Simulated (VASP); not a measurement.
Runs of VASP 6.6.1 on W. The structure is cubic, space group Im-3m (No. 229). The conventional cell has a = 3.165 Å, b = 3.165 Å, c = 3.165 Å, α = 90.00°, β = 90.00°, γ = 90.00°. W (site symmetry m-3m) is surrounded by 8 W at 2.74 Å. 

```tsv
task	cell	gap on the mesh (eV)	pressure (GPa)
single point	a relaxed cell with its volume scaled by 0.91	none	35.3
single point	a relaxed cell with its volume scaled by 1.03	none	-8.5
relaxation of cell and atoms	relaxed	none	0.0
single point	a relaxed cell with its volume scaled by 1.09	none	(a)
single point	a relaxed cell with its volume scaled by 1.06	none	-15.7
```

Alike in all rows: level PBE; potentials or basis VASP PAW PBE potentials, release 64 (W_sv); no spin polarisation; k mesh 18 × 18 × 18; cutoff (eV) 520; smearing methfessel-paxton 0.2 eV.

Task: Estimate the missing entries.

Result: (a) -21.8.

Caveats: so large a pressure means that the cell lies far from this level's equilibrium, or that cutoff or potentials fall short (some runs); the pressure on the cell as given is tens of GPa (some runs).

A k mesh can miss the band edges, and the runs leave out spin-orbit coupling on W.

A gap of «none» marks a metal or a gap under the smearing width.

Wall times: PBE single point (4 runs), 13 to 20 s each; PBE cell relaxation, 38 s. They ran on one MPI rank of AMD EPYC 9R45 (Zen 5). Launch command: `mpirun -np 1 vasp_std > vasp.out`. Each time covers all that its run computed. The hosts were shared with other jobs, which can slow a run.
